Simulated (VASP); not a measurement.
# CuI (Marshite): the band gap up a ladder of functionals, part 4 of 8

How does the gap of CuI (Marshite) depend on the functional? LASPH is on for some levels and off for others; the table marks which. The start is a cell from a database of measured crystal structures.

VASP 6.6.1, plane waves and PAW; the level of theory is named at each step.

Still holding for the runs below: Spin-orbit coupling is off here; with elements this heavy it splits and shifts levels by tenths of an eV or more.

So far, least gap on mesh and path (eV): step 2 (bands, level LDA, k 4×4×4) 0.978; step 3 (bands, level PBE, k 4×4×4) 1.14; step 4 (bands, level r2SCAN, k 4×4×4) 1.61; step 5 (bands, level TB-mBJ, k 4×4×4) 2.20; step 6 (bands, level BLYP, k 4×4×4) 1.21.

The database entry behind the starting cell differs from later determinations by our own check (about 0.15 % long (mineral sample)), so it need not match the best structure at ambient conditions.

### Step 8. Bands with HSE06, k 4×4×4

This step: HSE06; plane waves and PAW (Cu, I) (VASP 6.6.1).

HSE06 mixes in a quarter of exact exchange at short range, at far higher cost; in semiconductors this cures much of the gap error, while metals seldom gain.

Input file INCAR:

```
SYSTEM = CuI
PREC = Accurate
ENCUT = 400
EDIFF = 1E-06
NELM = 100
ISMEAR = 0
SIGMA = 0.02
LREAL = .FALSE.
ALGO = Normal
LHFCALC = .TRUE.
AEXX = 0.25
GGA = PE
HFSCREEN = 0.2
LASPH = .TRUE.
NBANDS = 15
PRECFOCK = Fast
LORBIT = 11
LWAVE = .FALSE.
LCHARG = .FALSE.
KPAR = 4
```

Input file POSCAR:

```
CuI
1.0
    0.0000000000      3.0315000000      3.0315000000
    3.0315000000      0.0000000000      3.0315000000
    3.0315000000      3.0315000000      0.0000000000
Cu I
1 1
Direct
    0.2500000000      0.2500000000      0.2500000000
    0.0000000000      0.0000000000      0.0000000000
```

Input file KPOINTS:

```
Automatic mesh
0
Gamma
4 4 4
0 0 0
```

Input file KPOINTS_OPT:

```
Line mode
6
Line-mode
Reciprocal
  0.00000000   0.00000000   0.00000000 GAMMA
  0.50000000   0.00000000   0.50000000 X

  0.50000000   0.00000000   0.50000000 X
  0.50000000   0.25000000   0.75000000 W

  0.50000000   0.25000000   0.75000000 W
  0.37500000   0.37500000   0.75000000 K

  0.37500000   0.37500000   0.75000000 K
  0.00000000   0.00000000   0.00000000 GAMMA

  0.00000000   0.00000000   0.00000000 GAMMA
  0.50000000   0.50000000   0.50000000 L

  0.50000000   0.50000000   0.50000000 L
  0.62500000   0.25000000   0.62500000 U

  0.62500000   0.25000000   0.62500000 U
  0.50000000   0.25000000   0.75000000 W

  0.50000000   0.25000000   0.75000000 W
  0.50000000   0.50000000   0.50000000 L

  0.50000000   0.50000000   0.50000000 L
  0.37500000   0.37500000   0.75000000 K

  0.62500000   0.25000000   0.62500000 U
  0.50000000   0.00000000   0.50000000 X
```

The projector-augmented-wave data sets are Cu and I (PBE family, release 64).

The run starts from files that an earlier step left in the folder.

Run with:

```console
$ mpirun -np 4 vasp_std
```

Numbers of over 12 decimals in the logs are rounded to 6 here.

Log:

```text
[banner, memory and clock lines left out]
running    4 mpi-ranks, on    1 nodes
[...]
LDA part: xc-table for (Slater+PW92), standard interpolation
 found WAVECAR, reading the header
 POSCAR, INCAR and KPOINTS ok, starting setup
[...]
reading WAVECAR
 the WAVECAR file was read successfully
 initial charge from wavefunction
 entering main loop
       N       E                     dE             d eps       ncg     rms          rms(c)
DAV:   1    -0.651011324259E+01   -0.65101E+01   -0.71127E-01   337   0.323E+01    0.275E+00
DAV:   2    -0.643801501246E+01    0.72098E-01   -0.60737E-01   296   0.286E+01    0.265E+00
DAV:   3    -0.644882971881E+01   -0.10815E-01   -0.36419E-02   332   0.208E+00    0.178E+00
DAV:   4    -0.644788718113E+01    0.94254E-03   -0.63208E-03   310   0.286E+00    0.108E+00
[...]
DAV:   8    -0.644779991363E+01    0.39960E-05   -0.24565E-06   268   0.115E-02    0.143E-01
DAV:   9    -0.644779860795E+01    0.13057E-05   -0.69411E-07   211   0.176E-02    0.845E-02
DAV:  10    -0.644779830238E+01    0.30557E-06   -0.52976E-07   218   0.634E-03
   1 F= -.64477983E+01 E0= -.64477983E+01  d E =-.544874E-21
 Start KPOINTS_OPT (optional k-point list driver)
k-point batch [1-8\60]
       N       E                     dE             ncg
DAV:   1     0.873782017102E+03   -0.18251E+04      240
DAV:   2    -0.764818714440E+01   -0.88143E+03      240
DAV:   3    -0.723869521540E+02   -0.64739E+02      331
DAV:   4    -0.746753597863E+02   -0.22884E+01      310
DAV:   5    -0.747605920930E+02   -0.85232E-01      394
DAV:   6    -0.747620989107E+02   -0.15068E-02      353
DAV:   7    -0.747621181203E+02   -0.19210E-04      394
DAV:   8    -0.747621183516E+02   -0.23126E-06      274
[...]
k-point batch [57-60\60]
       N       E                     dE             ncg
DAV:   1     0.251411148943E+04   -0.17407E+04      120
DAV:   2     0.209530022283E+04   -0.41881E+03      120
DAV:   3     0.206635606598E+04   -0.28944E+02      176
DAV:   4     0.206546871395E+04   -0.88735E+00      169
DAV:   5     0.206543284543E+04   -0.35869E-01      201
DAV:   6     0.206543239951E+04   -0.44592E-03      169
DAV:   7     0.206543239327E+04   -0.62400E-05      208
DAV:   8     0.206543239318E+04   -0.87173E-07      144
```

Run time: 82 s. Hardware: 4 MPI ranks of Intel Xeon 6975P-C (Granite Rapids), shared host; peak memory 1 GiB.

From OUTCAR (step 8):

```text
 POSITION                                       TOTAL-FORCE (eV/Angst)
 -----------------------------------------------------------------------------------
      1.51575      1.51575      1.51575         0.000000     -0.000000     -0.000000
      0.00000      0.00000      0.00000        -0.000000      0.000000      0.000000
 -----------------------------------------------------------------------------------
    total drift:                               -0.000292     -0.000230     -0.000178

  FREE ENERGIE OF THE ION-ELECTRON SYSTEM (eV)
  ---------------------------------------------------
  free  energy   TOTEN  =        -6.4477983024 eV

  energy  without entropy=       -6.4477983024  energy(sigma->0) =       -6.44779830

[... 1 part as in an earlier step ...]

[... 2 further parts left out ...]
[key lines of the parts left out:]
E-fermi :   3.5969
```

The k-mesh is coarse for exact exchange; levels may shift by about 0.1 eV on a finer one.

The electronic bands at the labelled points (eV, zero at the valence-band top; v1 is the highest filled band, c1 the lowest empty one):

```
          point     v4     v3     v2     v1    c1    c2     c3     c4
              Γ  -2.48   0.00   0.00   0.00  2.61  6.32   6.32   6.32
0.60 of the way  -2.43  -1.65  -1.35  -1.35  4.39  4.79   8.69   9.03
              X  -2.40  -2.28  -1.94  -1.94  3.91  4.28  10.89  11.59
0.60 of the way  -2.44  -2.37  -2.12  -1.74  4.91  5.23   8.94   8.98
              W  -2.39  -2.37  -2.24  -1.69  5.91  6.16   7.54   7.72
0.40 of the way  -2.45  -2.31  -2.16  -1.66  5.25  6.13   7.97   8.33
              K  -2.46  -2.31  -2.00  -1.58  4.42  6.09   9.04   9.45
0.60 of the way  -2.47  -1.44  -0.94  -0.29  4.28  6.11   6.88   7.12
              Γ  -2.48   0.00   0.00   0.00  2.61  6.32   6.32   6.32
0.40 of the way  -2.49  -1.31  -0.31  -0.31  3.67  6.48   6.79   6.79
              L  -2.46  -2.41  -0.83  -0.83  3.61  6.83   6.83   8.84
0.40 of the way  -2.47  -2.37  -1.35  -1.03  4.40  6.28   7.42   8.86
              U  -2.46  -2.31  -2.00  -1.58  4.42  6.09   9.04   9.45
0.40 of the way  -2.46  -2.30  -2.07  -1.63  4.82  6.11   8.43   8.74
              W  -2.39  -2.37  -2.24  -1.69  5.91  6.16   7.54   7.72
0.40 of the way  -2.47  -2.32  -1.83  -1.38  5.33  5.94   7.63   9.07
              L  -2.46  -2.41  -0.83  -0.83  3.61  6.83   6.83   8.84
0.40 of the way  -2.47  -2.37  -1.35  -1.03  4.40  6.28   7.42   8.86
              K  -2.46  -2.31  -2.00  -1.58  4.42  6.09   9.04   9.45
      jump to U  -2.46  -2.31  -2.00  -1.58  4.42  6.09   9.04   9.45
0.60 of the way  -2.42  -2.35  -1.95  -1.87  4.07  4.58  10.29  10.91
              X  -2.40  -2.28  -1.94  -1.94  3.91  4.28  10.89  11.59
```

Of the projections kept (Cu, I), the largest for each band there; the rest of the weight can lie on other orbitals:

| point | v4 | v3 | v2 | v1 | c1 | c2 | c3 | c4 |
| --- | --- | --- | --- | --- | --- | --- | --- | --- |
| Γ | Cu 1.00 | Cu 0.56 | Cu 0.56 | Cu 0.56 | Cu 0.54 | Cu 0.58 | Cu 0.58 | Cu 0.58 |
| X | Cu 1.00 | Cu 0.97 | Cu 0.85 | Cu 0.85 | Cu 0.61 | Cu 0.67 | I 0.75 | I 0.53 |
| W | Cu 0.90 | Cu 0.99 | Cu 0.99 | Cu 0.89 | I 0.66 | Cu 0.51 | Cu 0.56 | I 0.61 |
| K | Cu 1.00 | Cu 0.98 | Cu 0.93 | Cu 0.78 | Cu 0.63 | I 0.55 | I 0.69 | I 0.62 |
| Γ | Cu 1.00 | Cu 0.56 | Cu 0.56 | Cu 0.56 | Cu 0.54 | Cu 0.58 | Cu 0.58 | Cu 0.58 |
| L | Cu 1.00 | Cu 0.99 | Cu 0.64 | Cu 0.64 | Cu 0.64 | Cu 0.52 | Cu 0.52 | I 0.73 |

The gap is 2.61 eV, direct at Γ. Against LDA that is +1.63 eV; this run took 10 times the core time, on fewer points of the path.

(Part 4 of 8 ends here.)

[Lines on the potential files, build, host, timing and source positions are cut from VASP's logs without a mark.]

[Logs are printed without paths, hosts, clocks, repeated set-up lines and the standing remarks that a program may print on its own settings, such as how far it seeks lower states.]

[Hosts, paths, dates, database ids (printed as entryN), source tags and the programs' standing remarks are cut or masked in the printed files.]

[A measured line is paired with the nearest computed mode of its activity, which favours agreement.]

[In band tables of VASP the shares of atoms and orbitals are scaled to a sum of 1 inside the atoms' spheres.]
